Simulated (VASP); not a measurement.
# LiBH4 (Ama2) in VASP: further runs

LiBH4 is run at these levels: r2SCAN; tasks: single point, relaxation of cell and atoms.

Program: VASP 6.6.1. These are calculated values, not measurements. Logs are shortened: lines on timing, memory, paths and dates and some standing lists are left out, and cuts for length are marked.

## 1. The cell of the first run

The structure is orthorhombic, space group Ama2 (No. 40). The conventional cell has a = 6.276 Å, b = 5.647 Å, c = 5.646 Å, α = 90.00°, β = 90.00°, γ = 90.00°. Within 1.6 Å of H (site symmetry m) lie 1 B at 1.21 Å. H (site symmetry 1) has 1 B at 1.22 Å within 1.6 Å. Within 1.6 Å of H (site symmetry m) lie 1 B at 1.22 Å. Li (site symmetry 2) has 8 H at 2.00 to 2.35 Å and 4 B at 2.46 to 2.62 Å within 2.7 Å. Within 1.6 Å of B (site symmetry m) lie 4 H at 1.21 to 1.22 Å.

## 2. Single point, r2SCAN

POSCAR reads:

```
LiBH4
1.0
   -6.2762658299      0.0000000000      0.0000000000
    0.0000000000     -2.8234154062      2.8230411088
    0.0000000000      2.8234154062      2.8230411088
H Li B
8 2 2
Direct
    0.7500000000      0.1710590885      0.7440340727
    0.2500000000      0.7440340727      0.1710590885
    0.9078074968      0.8355978436      0.4669110649
    0.0921925032      0.4669110649      0.8355978436
    0.5921925032      0.8355978436      0.4669110649
    0.4078074968      0.4669110649      0.8355978436
    0.7500000000      0.2281527403      0.2688509165
    0.2500000000      0.2688509165      0.2281527403
    0.0000000000      0.0090740018      0.0090740018
    0.5000000000      0.0090740018      0.0090740018
    0.7500000000      0.0127447855      0.4843925760
    0.2500000000      0.4843925760      0.0127447855
```

INCAR.step1 reads:

```
SYSTEM = LiBH4
ALGO = Normal
EDIFF = 1E-4
ENCUT = 520
GGA = PE
ISMEAR = 0
LASPH = .TRUE.
LCHARG = .FALSE.
LREAL = .FALSE.
LWAVE = .TRUE.
NBANDS = 22
NELM = 100
PREC = Accurate
SIGMA = 0.0376
```

INCAR.step2 reads:

```
SYSTEM = LiBH4
ALGO = Normal
EDIFF = 1E-6
ENCUT = 520
ISIF = 2
ISMEAR = 0
ISTART = 1
LASPH = .TRUE.
LCHARG = .FALSE.
LMIXTAU = .TRUE.
LREAL = .FALSE.
LWAVE = .FALSE.
METAGGA = R2SCAN
NBANDS = 22
NELM = 100
PREC = Accurate
SIGMA = 0.0376
```

KPOINTS reads:

```
k-points
0
G
  3 5 5
  0 0 0
```

Potentials or basis: VASP PAW PBE potentials, release 64 (H, Li_sv, B).

Started as:

```
cat potpaw_PBE.64/H/POTCAR potpaw_PBE.64/Li_sv/POTCAR potpaw_PBE.64/B/POTCAR > POTCAR
cp INCAR.step1 INCAR
mpirun -np 1 vasp_std > vasp.out
cp INCAR.step2 INCAR
mpirun -np 1 vasp_std > vasp.out
```

OUTCAR:

```text
SYSTEM = LiBH4
   EDIFF = 1E-6
   ENCUT = 520
   ISIF = 2
   ISMEAR = 0
   ISTART = 1
   LASPH = .TRUE.
   LREAL = .FALSE.
   METAGGA = R2SCAN
   NELM = 100
   PREC = Accurate

 ion  position               nearest neighbor table
   1  0.750  0.171  0.744-  11 1.21
   2  0.250  0.744  0.171-  12 1.21
   3  0.908  0.836  0.467-  11 1.22
   4  0.092  0.467  0.836-  12 1.22
   5  0.592  0.836  0.467-  11 1.22
   6  0.408  0.467  0.836-  12 1.22
   7  0.750  0.228  0.269-  11 1.22
   8  0.250  0.269  0.228-  12 1.22
   9  0.000  0.009  0.009-
  10  0.500  0.009  0.009-
  11  0.750  0.013  0.484-   1 1.21   7 1.22   5 1.22   3 1.22
  12  0.250  0.484  0.013-   2 1.21   8 1.22   6 1.22   4 1.22

  LATTYP: Found a base centered orthorhombic cell.
 ALAT       =     5.6460822176
 B/A-ratio  =     1.0001325866
 C/A-ratio  =     1.1116143173

  Lattice vectors:

 A1 = (   0.0000000000,  -2.8234154062,   2.8230411088)
 A2 = (   0.0000000000,   2.8234154062,   2.8230411088)
 A3 = (  -6.2762658299,   0.0000000000,   0.0000000000)

Analysis of symmetry for initial positions (statically):
=====================================================================
 Subroutine PRICEL returns:
 Original cell was already a primitive cell.

 Routine SETGRP: Setting up the symmetry group for a
 base centered orthorhombic supercell.

 Subroutine GETGRP returns: Found  4 space group operations
 (whereof  2 operations were pure point group operations)
 out of a pool of  8 trial point group operations.

The static configuration has the point symmetry C_2 .
 The point group associated with its full space group is C_2v.

Analysis of symmetry for dynamics (positions and initial velocities):
=====================================================================
 Subroutine PRICEL returns:
 Original cell was already a primitive cell.

 Routine SETGRP: Setting up the symmetry group for a
 base centered orthorhombic supercell.

 Subroutine GETGRP returns: Found  4 space group operations
 (whereof  2 operations were pure point group operations)
 out of a pool of  8 trial point group operations.

The dynamic configuration has the point symmetry C_2 .
 The point group associated with its full space group is C_2v.

 Subroutine INISYM returns: Found  4 space group operations
 (whereof  2 operations are pure point group operations),
 and found     1 'primitive' translations

----------------------------------------------------------------------------------------

                                     Primitive cell

  volume of cell :     100.0514

  direct lattice vectors                    reciprocal lattice vectors
    -6.276265830  0.000000000  0.000000000    -0.159330409  0.000000000  0.000000000
     0.000000000 -2.823415406  2.823041109     0.000000000 -0.177090484  0.177113964
     0.000000000  2.823415406  2.823041109     0.000000000  0.177090484  0.177113964

  length of vectors
     6.276265830  3.992647700  3.992647700     0.159330409  0.250460367  0.250460367

  position of ions in fractional coordinates (direct lattice)
     0.750000000  0.171059089  0.744034073
     0.250000000  0.744034073  0.171059089
     0.907807497  0.835597844  0.466911065
     0.092192503  0.466911065  0.835597844
     0.592192503  0.835597844  0.466911065
     0.407807497  0.466911065  0.835597844
     0.750000000  0.228152740  0.268850916
     0.250000000  0.268850916  0.228152740
     0.000000000  0.009074002  0.009074002
     0.500000000  0.009074002  0.009074002
     0.750000000  0.012744785  0.484392576
     0.250000000  0.484392576  0.012744785

  ion indices of the primitive-cell ions
   primitive index   ion index
                 1           1
                 2           2
                 3           3
                 4           4
                 5           5
                 6           6
                 7           7
                 8           8
                 9           9
                10          10
                11          11
                12          12

----------------------------------------------------------------------------------------

 KPOINTS: k-points

Automatic generation of k-mesh.
 Grid dimensions read from file:
 generate k-points for:    3    5    5

 Generating k-lattice:

  Cartesian coordinates                     Fractional coordinates (reciprocal lattice)
    -0.053110136  0.000000000  0.000000000     0.333333333  0.000000000  0.000000000
     0.000000000 -0.035418097  0.035422793     0.000000000  0.200000000  0.000000000
     0.000000000  0.035418097  0.035422793     0.000000000  0.000000000  0.200000000

  Length of vectors
     0.053110136  0.050092073  0.050092073

  Shift w.r.t. Gamma in fractional coordinates (k-lattice)
     0.000000000  0.000000000  0.000000000

 Subroutine IBZKPT returns following result:
 ===========================================

 Found     18 irreducible k-points:

 Following reciprocal coordinates:
            Coordinates               Weight
  0.000000  0.000000  0.000000      1.000000
  0.333333  0.000000  0.000000      2.000000
  0.000000  0.200000  0.000000      4.000000
  0.333333  0.200000  0.000000      8.000000
  0.000000  0.400000  0.000000      4.000000
  0.333333  0.400000  0.000000      8.000000
[... 10 lines left out ...]
  0.000000 -0.400000  0.400000      2.000000
  0.333333 -0.400000  0.400000      4.000000
   k-points           NKPTS =     18   k-points in BZ     NKDIM =     18   number of bands    NBANDS=     22
   number of dos      NEDOS =    301   number of ions     NIONS =     12
   total plane-waves  NPLWV =  43200
   dimension x,y,z NGX =    48 NGY =   30 NGZ =   30
   dimension x,y,z NGXF=    96 NGYF=   60 NGZF=   60
   ions per type =               8   2   2
   NGX,Y,Z   is equivalent  to a cutoff of  12.71, 12.49, 12.49 a.u.
   NGXF,Y,Z  is equivalent  to a cutoff of  25.43, 24.98, 24.98 a.u.
 SYSTEM =  LiBH4
   PREC   = accura    normal or accurate (medium, high low for compatibility)
   ISTART =      1    job   : 0-new  1-cont  2-samecut
   ICHARG =      0    charge: 1-file 2-atom 10-const
   ISPIN  =      1    spin polarized calculation?
   LNONCOLLINEAR =      F non collinear calculations
   LSORBIT =      F    spin-orbit coupling
   LASPH  =      T    aspherical Exc in radial PAW
[... 16 lines left out ...]
   EFERMI =   0.00;   METHOD = LEGACY
   ISMEAR =     0;   SIGMA  =   0.04  broadening in eV -4-tet -1-fermi 0-gaus
   EFERMI_NEDOS =   21; number of points for ismear=-14 and -15
   IALGO  =     38    algorithm
   IMIX   =      4    mixing-type and parameters
     AMIX     =   0.40;   BMIX     =  1.00
     AMIX_MAG =   1.60;   BMIX_MAG =  1.00
  volume/ion in A,a.u.               =       8.34        56.27
  Fermi-wavevector in a.u.,A,eV,Ry     =   0.957217  1.808878 12.466533  0.916264
  Thomas-Fermi vector in A             =   2.086215
   LORBIT       =      0    0 simple, 1 ext, 2 COOP (PROOUT), +10 PAW based schemes
   METAGGA = R2SCAN    functional components
   LHFCALC =     F    Hartree Fock is set to
   AEXX    =    0.0000 exact exchange contribution
   IVDW    =     0    specifies the selected vdW correction
   LEPSILON=     F    determine dielectric tensor
   LRPA    =     F    only Hartree local field effects (RPA)
 non-spin polarized calculation
 Gauss-broadening in eV      SIGMA  =   0.04
  energy-cutoff  :      520.00
  volume of cell :      100.05
 maximum number of plane-waves:      2712
 NGX is ok and might be reduce to    48
   NGX = 23   NGY = 15   NGZ = 15

 number of electron      19.9999997 magnetization

 Free energy of the ion-electron system (eV)
  ---------------------------------------------------
  ext. energy  EPLUGINS =         0.00000000
  ---------------------------------------------------
  free energy    TOTEN  =       -51.41005429 eV

  energy without entropy =      -51.41005429  energy(sigma->0) =      -51.41005429

 E-fermi :  -3.1812     XC(G=0):  -8.0334

 val. band max:       -3.3493046182   @ k =   0.0000   0.4000   0.0000
 cond. band min:       2.7786854176   @ k =   0.0000  -0.4000   0.4000
 fundamental gap:      6.1279900358
 Fermi energy:        -3.1812482506

 k-point     1 :       0.0000    0.0000    0.0000
  band No.  band energies     occupation
      1     -48.0446      2.00000
      2     -48.0398      2.00000
      3     -10.8361      2.00000
      4      -9.8504      2.00000
      5      -5.4948      2.00000
      6      -4.5699      2.00000
[... 14 lines left out ...]
     21      10.3875      0.00000
     22      11.2762      0.00000

 k-point     2 :       0.3333    0.0000    0.0000
  band No.  band energies     occupation
      1     -48.0434      2.00000
      2     -48.0410      2.00000
      3     -10.6353      2.00000
      4     -10.1544      2.00000
      5      -4.9843      2.00000
      6      -4.3761      2.00000
[... 14 lines left out ...]
     21      10.2327      0.00000
     22      10.4598      0.00000

 k-point     3 :       0.0000    0.2000    0.0000
  band No.  band energies     occupation
      1     -48.0445      2.00000
      2     -48.0397      2.00000
      3     -10.6410      2.00000
      4      -9.7754      2.00000
      5      -5.3423      2.00000
      6      -5.1036      2.00000
[... 14 lines left out ...]
     21      10.4669      0.00000
     22      11.0621      0.00000

 k-point     4 :       0.3333    0.2000    0.0000
  band No.  band energies     occupation
      1     -48.0433      2.00000
      2     -48.0409      2.00000
      3     -10.4576      2.00000
      4     -10.0308      2.00000
      5      -5.2478      2.00000
      6      -4.8266      2.00000
[... 14 lines left out ...]
     21      10.2209      0.00000
     22      10.8671      0.00000

 k-point     5 :       0.0000    0.4000    0.0000
  band No.  band energies     occupation
      1     -48.0443      2.00000
      2     -48.0395      2.00000
      3     -10.1665      2.00000
      4      -9.7664      2.00000
      5      -5.7870      2.00000
      6      -4.9999      2.00000
[... 267 lines left out ...]
 k-point    16 :       0.3333    0.4000    0.4000
  band No.  band energies     occupation
      1     -48.0429      2.00000
      2     -48.0405      2.00000
      3      -9.5789      2.00000
      4      -9.5290      2.00000
      5      -5.6188      2.00000
      6      -5.5938      2.00000
[... 14 lines left out ...]
     21      12.0188      0.00000
     22      12.1430      0.00000

 k-point    17 :       0.0000   -0.4000    0.4000
  band No.  band energies     occupation
      1     -48.0440      2.00000
      2     -48.0393      2.00000
      3      -9.6741      2.00000
      4      -9.4607      2.00000
      5      -5.6640      2.00000
      6      -5.2602      2.00000
[... 14 lines left out ...]
     21      11.2940      0.00000
     22      11.3340      0.00000

 k-point    18 :       0.3333   -0.4000    0.4000
  band No.  band energies     occupation
      1     -48.0428      2.00000
      2     -48.0405      2.00000
      3      -9.6091      2.00000
      4      -9.5008      2.00000
      5      -5.6885      2.00000
      6      -5.5059      2.00000
[... 14 lines left out ...]
     21      11.2677      0.00000
     22      12.3435      0.00000

------------------------ aborting loop because EDIFF is reached ----------------------------------------

  FORCE on cell =-STRESS in cart. coord.  units (eV):
  Direction    XX          YY          ZZ          XY          YZ          ZX
  --------------------------------------------------------------------------------------
  -------------------------------------------------------------------------------------
  Total       -0.2718191     -0.1887846     -0.1830116      0.0000000      0.0000000      0.0000000
  in kB       -4.3527847     -3.0231097     -2.9306638      0.0000000      0.0000000      0.0000000
  external PRESSURE =      -3.4355194 kB  Pullay stress =       0.0000000 kB

 VOLUME and BASIS-vectors are now :
 -----------------------------------------------------------------------------
  energy-cutoff  :      520.00
  volume of cell :      100.05
      direct lattice vectors                 reciprocal lattice vectors
    -6.276265830  0.000000000  0.000000000    -0.159330409  0.000000000  0.000000000
     0.000000000 -2.823415406  2.823041109     0.000000000 -0.177090484  0.177113964
     0.000000000  2.823415406  2.823041109     0.000000000  0.177090484  0.177113964

 POSITION                                       TOTAL-FORCE (eV/Angst)
 -----------------------------------------------------------------------------------
     -4.70720      1.61775      2.58335        -0.000000      0.017561      0.023870
     -1.56907     -1.61775      2.58335        -0.000000     -0.017561      0.023870
     -5.69764     -1.04096      3.67704        -0.021866      0.006256     -0.009456
     -0.57862      1.04096      3.67704         0.021866     -0.006256     -0.009456
     -3.71676     -1.04096      3.67704         0.021866      0.006256     -0.009456
     -2.55951      1.04096      3.67704        -0.021866     -0.006256     -0.009456
     -4.70720      0.11491      1.40306         0.000000     -0.029870     -0.005473
     -1.56907     -0.11491      1.40306        -0.000000      0.029870     -0.005473
      0.00000      0.00000      0.05123        -0.000000      0.000000      0.010403
     -3.13813      0.00000      0.05123        -0.000000      0.000000      0.010403
     -4.70720      1.33166      1.40344         0.000000     -0.002274     -0.009888
     -1.56907     -1.33166      1.40344        -0.000000      0.002274     -0.009888
 -----------------------------------------------------------------------------------
    total drift:                               -0.000000      0.000001      0.017932

  FREE ENERGIE OF THE ION-ELECTRON SYSTEM (eV)
  ---------------------------------------------------
  free  energy   TOTEN  =       -51.4100542868 eV

  energy  without entropy=      -51.4100542868  energy(sigma->0) =      -51.41005429
```

It took 2.1 min on 1 thread of Intel Xeon Platinum 8259CL at 2.50GHz (Skylake/Cascade Lake), shared host; peak memory 0.21 GiB.

Results:

- Free energy: -51.4101 eV
- Largest force: 0.030 eV/Å
- Band gap on the k mesh: 6.13 eV (least direct gap 6.81 eV)

Forces on the atoms (eV/Å):
```
H    0.000  0.018  0.024
H    0.000 -0.018  0.024
H   -0.022  0.006 -0.009
H    0.022 -0.006 -0.009
H    0.022  0.006 -0.009
H   -0.022 -0.006 -0.009
H    0.000 -0.030 -0.005
H    0.000  0.030 -0.005
Li   0.000  0.000  0.010
Li   0.000  0.000  0.010
B    0.000 -0.002 -0.010
B    0.000  0.002 -0.010
```

Levels at points of the mesh, in eV from the valence-band top:
```
           k point  band 8  band 9  band 10  band 11  band 12  band 13
(0.00, 0.00, 0.00)   -0.20   -0.19    -0.06     6.75     8.00     9.21
```

Caveat: the cutoff is under 1.25 times the usual one of these potentials, so pressure, stress and relaxed cells hold a basis-set (Pulay) error; the PAW data sets were made with another functional, which shifts forces and pressure a little.

## 3. Relaxation of cell and atoms, r2SCAN

This run uses another cell than the first one, of 7.56 Å³/atom.

POSCAR reads:

```
LiBH4
1.0
   -6.4520828400      0.0000000000      0.0000000000
    0.0000000000     -2.6546038100      2.6470506700
    0.0000000000      2.6546038100      2.6470506700
H Li B
8 2 2
Direct
    0.7500000000      0.1960200000      0.7549000000
    0.2500000000      0.7549000000      0.1960200000
    0.9037600000      0.8226300000      0.4722500000
    0.0962400000      0.4722500000      0.8226300000
    0.5962400000      0.8226300000      0.4722500000
    0.4037600000      0.4722500000      0.8226300000
    0.7500000000      0.2399000000      0.2508600000
    0.2500000000      0.2508600000      0.2399000000
    0.0000000000      0.0000000000      0.0000000000
    0.5000000000      0.0000000000      0.0000000000
    0.7500000000      0.0160000000      0.4849600000
    0.2500000000      0.4849600000      0.0160000000
```

INCAR.step1 reads:

```
SYSTEM = LiBH4
ALGO = Normal
EDIFF = 1E-4
ENCUT = 600
GGA = PE
ISMEAR = 0
LASPH = .True.
LCHARG = .False.
LREAL = .False.
LWAVE = .True.
NELM = 100
PREC = Accurate
SIGMA = 0.0376
```

INCAR.step2 reads:

```
SYSTEM = LiBH4
ALGO = Normal
EDIFF = 1E-6
EDIFFG = -0.03
ENCUT = 600
IBRION = 2
ISIF = 3
ISMEAR = 0
ISTART = 1
LASPH = .True.
LCHARG = .False.
LMIXTAU = .True.
LREAL = .False.
LWAVE = .False.
METAGGA = R2SCAN
NELM = 100
NSW = 60
PREC = Accurate
SIGMA = 0.0376
```

KPOINTS reads:

```
k-points
0
Gamma
  3 5 5
  0 0 0
```

Potentials or basis: VASP PAW PBE potentials, release 64 (H, Li_sv, B).

Started as:

```
cat potpaw_PBE.64/H/POTCAR potpaw_PBE.64/Li_sv/POTCAR potpaw_PBE.64/B/POTCAR > POTCAR
cp INCAR.step1 INCAR
mpirun -np 1 vasp_std > vasp.out
cp INCAR.step2 INCAR
mpirun -np 1 vasp_std > vasp.out
```

Wall time 21 min (1 thread of Intel Xeon Platinum 8259CL at 2.50GHz (Skylake/Cascade Lake), shared host); peak memory 0.24 GiB.

The run converged. Its results:

```yaml
Free_energy: -51.4108 eV
Relaxed_volume: 8.17 Å³/atom
Relaxed_cell: a = 6.272 Å, b = 3.954 Å, c = 3.954 Å, α = 90.32°, β = 90.00°, γ = 90.00°
Space_group_after_relaxing_to_0.1_Å: Ama2 (No. 40)
Energy_gained_by_relaxing: 10.2 meV/atom
Ionic_steps: 16
Pressure_after_relaxing: 0.0 GPa
Largest_force_after_relaxing: 0.023 eV/Å
Band_gap_on_the_k_mesh: 6.01 eV (least direct gap 6.74 eV)
```

Forces in eV/Å, atoms in the order of the input:
```
H    0.000 -0.006 -0.016
H    0.000  0.006 -0.016
H    0.009 -0.003 -0.006
H   -0.009  0.003 -0.006
H   -0.009 -0.003 -0.006
H    0.009  0.003 -0.006
H    0.000 -0.003  0.014
H    0.000  0.003  0.014
Li   0.000  0.000  0.019
Li   0.000  0.000  0.019
B    0.000  0.023 -0.005
B    0.000 -0.023 -0.005
```

Stress tensor (GPa, compression positive):
```
-0.27  0.00  0.00
 0.00  0.02  0.00
 0.00  0.00  0.11
```

Step by step:
```tsv
step	energy change (eV)	largest force (eV/Å)	pressure (GPa)	volume (Å³)
1	0.0000	0.2692	1.03	90.68
2	-0.0309	0.0989	1.73	91.31
3	-0.0430	0.3380	2.67	92.14
4	-0.0589	0.2689	2.29	92.98
5	-0.0850	0.3177	1.32	95.52
6	-0.0872	0.4058	0.97	96.55
7	-0.1038	0.1586	-0.04	98.02
8	-0.1041	0.1803	-0.22	98.31
9	-0.1083	0.1179	-0.32	98.53
10	-0.1143	0.1342	-0.63	99.18
11	-0.1170	0.0651	-0.20	98.92
12	-0.1170	0.0698	-0.19	98.92
13	-0.1183	0.0656	-0.02	98.67
14	-0.1185	0.0852	0.04	98.59
15	-0.1199	0.0635	0.01	98.46
16	-0.1224	0.0232	-0.05	98.06
```

Final structure:
```cif
data_structure
_symmetry_space_group_name_H-M 'P 1'
_symmetry_Int_Tables_number 1
_cell_length_a 6.2723
_cell_length_b 3.9539
_cell_length_c 3.9539
_cell_angle_alpha 90.320
_cell_angle_beta 90.000
_cell_angle_gamma 90.000
_cell_volume 98.06
loop_
_atom_site_label
_atom_site_type_symbol
_atom_site_fract_x
_atom_site_fract_y
_atom_site_fract_z
_atom_site_occupancy
H1 H 0.75000 0.18259 0.74255 1
H2 H 0.25000 0.74255 0.18259 1
H3 H 0.90809 0.83597 0.47050 1
H4 H 0.09191 0.47050 0.83597 1
H5 H 0.59191 0.83597 0.47050 1
H6 H 0.40809 0.47050 0.83597 1
H7 H 0.75000 0.22577 0.26113 1
H8 H 0.25000 0.26113 0.22577 1
Li1 Li 0.00000 0.00391 0.00391 1
Li2 Li 0.50000 0.00391 0.00391 1
B1 B 0.75000 0.01540 0.48421 1
B2 B 0.25000 0.48421 0.01540 1
```

Levels at points of the mesh, in eV from the valence-band top:
```
           k point  band 7  band 8  band 9  band 10  band 11  band 12  band 13  band 14
(0.00, 0.00, 0.00)   -0.85   -0.23   -0.18    -0.10     6.75     8.03     9.24     9.54
```

Caveat: the cutoff is under 1.25 times the usual one of these potentials, so pressure, stress and relaxed cells hold a basis-set (Pulay) error; the PAW data sets were made with another functional, which shifts forces and pressure a little.
